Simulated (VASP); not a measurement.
# Li2VO2 (P-3m1) in VASP: further runs

One crystal, Li2VO2, is run at these levels: r2SCAN; tasks: single point.

Program: VASP 6.6.1. These are calculated values, not measurements. Logs are shortened: lines on timing, memory, paths and dates and some standing lists are left out, and cuts for length are marked.

## 1. The crystal as given

Symmetry: P-3m1, No. 164, trigonal system. The conventional cell has a = 3.164 Å, b = 3.164 Å, c = 5.089 Å, α = 90.00°, β = 90.00°, γ = 120.00°. Li (site symmetry 3m) is surrounded by 4 O at 1.94 to 2.01 Å. V (site symmetry -3m) has 6 O at 2.19 Å as nearest neighbours. O (site symmetry 3m) is surrounded by 4 Li at 1.94 to 2.01 Å and 3 V at 2.19 Å.

The cell comes from a database or a generator and needn't be the stable form of this composition.

## 2. Single point, r2SCAN, collinear spin, typed start

Contents of POSCAR:

```
Li2VO2
1.0
    3.1636733865      0.0000000000      0.0000000000
   -1.5818366932      2.7398215220      0.0000000000
    0.0000000000      0.0000000000      5.0893267244
Li V O
2 1 2
Direct
    0.3333333333      0.6666666667      0.1342206550
    0.6666666667      0.3333333333      0.8657793450
    0.0000000000      0.0000000000      0.5000000000
    0.3333333333      0.6666666667      0.7390748199
    0.6666666667      0.3333333333      0.2609251801
```

Contents of INCAR.step1:

```
SYSTEM = Li2VO2
PREC = Accurate
ENCUT = 520
ISMEAR = 0
SIGMA = 0.02
LREAL = .FALSE.
LASPH = .TRUE.
NELM = 150
ISPIN = 2
MAGMOM = 0 0 2.51 0 0
LMAXMIX = 4
NBANDS = 28
GGA = PE
ALGO = Normal
EDIFF = 1E-4
LWAVE = .TRUE.
LCHARG = .FALSE.
```

Contents of INCAR.step2:

```
SYSTEM = Li2VO2
PREC = Accurate
ENCUT = 520
EDIFF = 1E-6
ISMEAR = 0
SIGMA = 0.02
LREAL = .FALSE.
LASPH = .TRUE.
NELM = 150
ALGO = Normal
ISIF = 2
LWAVE = .FALSE.
LCHARG = .FALSE.
ISPIN = 2
MAGMOM = 0 0 2.51 0 0
LORBIT = 11
LMAXMIX = 4
METAGGA = R2SCAN
LMIXTAU = .TRUE.
NBANDS = 28
ISTART = 1
```

Contents of KPOINTS:

```
Automatic mesh
0
G
  9 9 6
  0 0 0
```

Potentials or basis: VASP PAW PBE potentials, release 64 (Li_sv, V_sv, O).

Run with:

```bash
cat potpaw_PBE.64/Li_sv/POTCAR potpaw_PBE.64/V_sv/POTCAR potpaw_PBE.64/O/POTCAR > POTCAR
cp INCAR.step1 INCAR
mpirun -np 1 vasp_std > vasp.out
cp INCAR.step2 INCAR
mpirun -np 1 vasp_std > vasp.out
```

OUTCAR:

```text
SYSTEM = Li2VO2
   PREC = Accurate
   ENCUT = 520
   EDIFF = 1E-6
   ISMEAR = 0
   LREAL = .FALSE.
   LASPH = .TRUE.
   NELM = 150
   ISIF = 2
   ISPIN = 2
   LORBIT = 11
   METAGGA = R2SCAN
   ISTART = 1

 ion  position               nearest neighbor table
   1  0.333  0.667  0.134-   5 1.94   5 1.94   5 1.94   4 2.01   2 2.28   2 2.28   2 2.28   3 2.61
                             3 2.61   3 2.61
   2  0.667  0.333  0.866-   4 1.94   4 1.94   4 1.94   5 2.01   1 2.28   1 2.28   1 2.28   3 2.61
                             3 2.61   3 2.61
   3  0.000  0.000  0.500-   4 2.19   5 2.19   4 2.19   5 2.19   5 2.19   4 2.19   1 2.61   2 2.61
                             1 2.61   2 2.61   1 2.61   2 2.61
   4  0.333  0.667  0.739-   2 1.94   2 1.94   2 1.94   1 2.01   3 2.19   3 2.19   3 2.19
   5  0.667  0.333  0.261-   1 1.94   1 1.94   1 1.94   2 2.01   3 2.19   3 2.19   3 2.19

  LATTYP: Found a hexagonal cell.
 ALAT       =     3.1636733865
 C/A-ratio  =     1.6086764032

  Lattice vectors:

 A1 = (   3.1636733865,   0.0000000000,   0.0000000000)
 A2 = (  -1.5818366932,   2.7398215220,   0.0000000000)
 A3 = (   0.0000000000,   0.0000000000,   5.0893267244)

Analysis of symmetry for initial positions (statically):
=====================================================================
 Subroutine PRICEL returns:
 Original cell was already a primitive cell.

 Routine SETGRP: Setting up the symmetry group for a
 hexagonal supercell.

 Subroutine GETGRP returns: Found 12 space group operations
 (whereof 12 operations were pure point group operations)
 out of a pool of 24 trial point group operations.

The static configuration has the point symmetry D_3d.

Analysis of symmetry for dynamics (positions and initial velocities):
=====================================================================
 Subroutine PRICEL returns:
 Original cell was already a primitive cell.

 Routine SETGRP: Setting up the symmetry group for a
 hexagonal supercell.

 Subroutine GETGRP returns: Found 12 space group operations
 (whereof 12 operations were pure point group operations)
 out of a pool of 24 trial point group operations.

The dynamic configuration has the point symmetry D_3d.

Analysis of structural, dynamic, and magnetic symmetry:
=====================================================================
 Subroutine PRICEL returns:
 Original cell was already a primitive cell.

 Routine SETGRP: Setting up the symmetry group for a
 hexagonal supercell.

 Subroutine GETGRP returns: Found 12 space group operations
 (whereof 12 operations were pure point group operations)
 out of a pool of 24 trial point group operations.

The overall configuration has the point symmetry D_3d.

 Subroutine INISYM returns: Found 12 space group operations
 (whereof 12 operations are pure point group operations),
 and found     1 'primitive' translations

----------------------------------------------------------------------------------------

                                     Primitive cell

  volume of cell :      44.1138

  direct lattice vectors                    reciprocal lattice vectors
     3.163673387  0.000000000  0.000000000     0.316088255  0.182493639  0.000000000
    -1.581836693  2.739821522  0.000000000     0.000000000  0.364987278  0.000000000
     0.000000000  0.000000000  5.089326724     0.000000000  0.000000000  0.196489645

  length of vectors
     3.163673387  3.163673386  5.089326724     0.364987278  0.364987278  0.196489645

  position of ions in fractional coordinates (direct lattice)
     0.333333333  0.666666667  0.134220655
     0.666666667  0.333333333  0.865779345
     0.000000000  0.000000000  0.500000000
     0.333333333  0.666666667  0.739074820
     0.666666667  0.333333333  0.260925180

  ion indices of the primitive-cell ions
   primitive index   ion index
                 1           1
                 2           2
                 3           3
                 4           4
                 5           5

----------------------------------------------------------------------------------------

 KPOINTS: Automatic mesh

[... 27 lines left out ...]
  0.333333  0.000000  0.000000      6.000000
  0.444444  0.000000  0.000000      6.000000
  0.111111  0.111111  0.000000      6.000000
[... 16 lines left out ...]
  0.222222  0.111111  0.166667     12.000000
 -0.111111  0.333333  0.166667     12.000000
 [... further k-points ...]
   k-points           NKPTS =     62   k-points in BZ     NKDIM =     62   number of bands    NBANDS=     28
   number of dos      NEDOS =    301   number of ions     NIONS =      5
   total plane-waves  NPLWV =  23040
   dimension x,y,z NGX =    24 NGY =   24 NGZ =   40
   dimension x,y,z NGXF=    48 NGYF=   48 NGZF=   80
   ions per type =               2   1   2
   NGX,Y,Z   is equivalent  to a cutoff of  12.61, 12.61, 13.07 a.u.
   NGXF,Y,Z  is equivalent  to a cutoff of  25.22, 25.22, 26.13 a.u.
 SYSTEM =  Li2VO2
   PREC   = accura    normal or accurate (medium, high low for compatibility)
   ISTART =      1    job   : 0-new  1-cont  2-samecut
   ICHARG =      0    charge: 1-file 2-atom 10-const
   ISPIN  =      2    spin polarized calculation?
   LNONCOLLINEAR =      F non collinear calculations
   LSORBIT =      F    spin-orbit coupling
   LASPH  =      T    aspherical Exc in radial PAW
   ENCUT  =  520.0 eV  38.22 Ry    6.18 a.u.   5.88  5.88  9.46*2*pi/ulx,y,z
   NELM   =    150;   NELMIN=  2; NELMDL=  0     # of ELM steps
   EDIFF  = 0.1E-05   stopping-criterion for ELM
   LREAL  =      F    real-space projection
   EDIFFG = 0.1E-04   stopping-criterion for IOM
   NSW    =      0    number of steps for IOM
   IBRION =     -1    ionic relax: 0-MD 1-quasi-New 2-CG
   NFREE  =      0    steps in history (QN), initial steepest desc. (CG)
   ISIF   =      2    stress and relaxation
   ISYM   =      2    0-nonsym 1-usesym 2-fastsym
   POTIM  = 0.5000    time-step for ionic-motion
   TEBEG  =    0.0;   TEEND  =   0.0 temperature during run
   PSTRESS=    0.0 pullay stress
   NELECT =      31.0000    total number of electrons
   NUPDOWN=      -1.0000    fix difference up-down
   EMIN   =  10.00;   EMAX   =-10.00  energy-range for DOS
   EFERMI =   0.00;   METHOD = LEGACY
   ISMEAR =     0;   SIGMA  =   0.02  broadening in eV -4-tet -1-fermi 0-gaus
   EFERMI_NEDOS =   21; number of points for ismear=-14 and -15
   IALGO  =     38    algorithm
   IMIX   =      4    mixing-type and parameters
     AMIX     =   0.40;   BMIX     =  1.00
     AMIX_MAG =   1.60;   BMIX_MAG =  1.00
  volume/ion in A,a.u.               =       8.82        59.54
  Fermi-wavevector in a.u.,A,eV,Ry     =   1.455472  2.750444 28.822581  2.118400
  Thomas-Fermi vector in A             =   2.572503
   LORBIT       =     11    0 simple, 1 ext, 2 COOP (PROOUT), +10 PAW based schemes
   METAGGA = R2SCAN    functional components
   LHFCALC =     F    Hartree Fock is set to
   AEXX    =    0.0000 exact exchange contribution
   IVDW    =     0    specifies the selected vdW correction
   LEPSILON=     F    determine dielectric tensor
   LRPA    =     F    only Hartree local field effects (RPA)
 spin polarized calculation
 Gauss-broadening in eV      SIGMA  =   0.02
  energy-cutoff  :      520.00
  volume of cell :       44.11
 maximum number of plane-waves:      1197
   NGX = 11   NGY = 11   NGZ = 19

 number of electron      31.0000002 magnetization       2.9999999

 Free energy of the ion-electron system (eV)
  ---------------------------------------------------
  ext. energy  EPLUGINS =         0.00000000
  ---------------------------------------------------
  free energy    TOTEN  =       -41.13852091 eV

  energy without entropy =      -41.13852091  energy(sigma->0) =      -41.13852091

 E-fermi :   7.4665     XC(G=0): -11.7027

 val. band max:        7.1942615154   @ k =   0.2222   0.2222   0.5000
 cond. band min:       8.5159614403   @ k =   0.4444   0.0000   0.0000
 fundamental gap:      1.3216999248
 Fermi energy:         7.4664555517

 spin component 1

 k-point     1 :       0.0000    0.0000    0.0000
  band No.  band energies     occupation
      1     -60.0650      1.00000
      2     -41.0887      1.00000
      3     -40.9108      1.00000
      4     -32.9978      1.00000
      5     -32.8761      1.00000
      6     -32.8761      1.00000
[... 709 lines left out ...]
     26      19.1857      0.00000
     27      22.1555      0.00000

 [... further k-points ...]

 spin component 2

 k-point     1 :       0.0000    0.0000    0.0000
  band No.  band energies     occupation
      1     -57.0023      1.00000
      2     -41.0879      1.00000
      3     -40.9097      1.00000
      4     -29.8587      1.00000
      5     -29.7549      1.00000
      6     -29.7548      1.00000
[... 709 lines left out ...]
     26      20.4369      0.00000
     27      23.2186      0.00000

 [... further k-points ...]

 [bands above 27 left out]

------------------------ aborting loop because EDIFF is reached ----------------------------------------

  FORCE on cell =-STRESS in cart. coord.  units (eV):
  Direction    XX          YY          ZZ          XY          YZ          ZX
  --------------------------------------------------------------------------------------
  -------------------------------------------------------------------------------------
  Total        0.1576088      0.1576088      0.0614371      0.0000000      0.0000000      0.0000000
  in kB        5.7242276      5.7242276      2.2313473      0.0000000      0.0000000      0.0000000
  external PRESSURE =       4.5599342 kB  Pullay stress =       0.0000000 kB

 VOLUME and BASIS-vectors are now :
 -----------------------------------------------------------------------------
  energy-cutoff  :      520.00
  volume of cell :       44.11
      direct lattice vectors                 reciprocal lattice vectors
     3.163673387  0.000000000  0.000000000     0.316088255  0.182493639  0.000000000
    -1.581836693  2.739821522  0.000000000     0.000000000  0.364987278  0.000000000
     0.000000000  0.000000000  5.089326724     0.000000000  0.000000000  0.196489645

 POSITION                                       TOTAL-FORCE (eV/Angst)
 -----------------------------------------------------------------------------------
     -0.00000      1.82655      0.68309        -0.000000     -0.000000     -0.038632
      1.58184      0.91327      4.40623         0.000000     -0.000000      0.038632
      0.00000      0.00000      2.54466         0.000000     -0.000000      0.000000
     -0.00000      1.82655      3.76139         0.000000      0.000000      0.037681
      1.58184      0.91327      1.32793        -0.000000     -0.000000     -0.037681
 -----------------------------------------------------------------------------------
    total drift:                                0.000000      0.000000     -0.000000

  FREE ENERGIE OF THE ION-ELECTRON SYSTEM (eV)
  ---------------------------------------------------
  free  energy   TOTEN  =       -41.1385209064 eV

  energy  without entropy=      -41.1385209064  energy(sigma->0) =      -41.13852091

 total charge

# of ion       s       p       d       tot
------------------------------------------
    1        2.033   0.037   0.000   2.070
    2        2.033   0.037   0.000   2.070
    3        2.155   6.132   3.156  11.443
    4        1.543   3.534   0.000   5.077
    5        1.543   3.534   0.000   5.077
--------------------------------------------------
tot          9.307  13.274   3.156  25.737

 magnetization (x)

# of ion       s       p       d       tot
------------------------------------------
    1       -0.000   0.001   0.000   0.000
    2       -0.000   0.001   0.000   0.000
    3        0.023   0.014   2.600   2.637
    4        0.002   0.037   0.000   0.039
    5        0.002   0.037   0.000   0.039
--------------------------------------------------
tot          0.025   0.090   2.600   2.714
```

Run time: 2.8 min. Hardware: 1 thread of Intel Xeon 6975P-C (Granite Rapids), shared host; peak memory 0.26 GiB.

What came out:

```yaml
Free_energy: -41.1385 eV
Largest_force: 0.039 eV/Å
Band_gap_on_the_k_mesh: 1.32 eV, indirect (least direct gap 1.34 eV)
Net_moment: 3.00 μB per cell
Site_moments: Li +0.00; V +2.64; O +0.04 μB
Valence_electrons_inside_the_program's_atomic_spheres: Li 2.07; V 11.44; O 5.08
```

Forces on the atoms (eV/Å):
```
Li   0.000  0.000 -0.039
Li   0.000  0.000  0.039
V    0.000  0.000  0.000
O    0.000  0.000  0.038
O    0.000  0.000 -0.038
```

Levels at points of the mesh, in eV from the valence-band top:
Spin up:
```csv
k point,band 13,band 14,band 15,band 16,band 17,band 18,band 19,band 20,band 21,band 22
"(0.00, 0.00, 0.00)",-4.38,-4.27,-0.98,-0.98,-0.79,1.74,2.50,2.50,5.72,7.25
"(0.00, 0.00, 0.50)",-4.59,-4.59,-1.01,-1.01,-0.63,2.70,2.70,3.51,3.92,6.55
```
Spin down:
| k point | band 11 | band 12 | band 13 | band 14 | band 15 | band 16 | band 17 | band 18 |
| --- | --- | --- | --- | --- | --- | --- | --- | --- |
| (0.00, 0.00, 0.00) | -5.50 | -4.29 | -4.29 | -4.16 | 2.44 | 2.93 | 2.93 | 3.10 |
| (0.00, 0.00, 0.50) | -5.34 | -5.34 | -4.51 | -4.51 | 2.87 | 2.87 | 3.10 | 3.94 |

Caveat: the cutoff is under 1.25 times the usual one of these potentials, so pressure, stress and relaxed cells hold a basis-set (Pulay) error; the PAW data sets were made with another functional, which shifts forces and pressure a little; an odd mesh through Γ misses points on the zone boundary, where band edges often lie.

(Continued in part 2 of 2.)
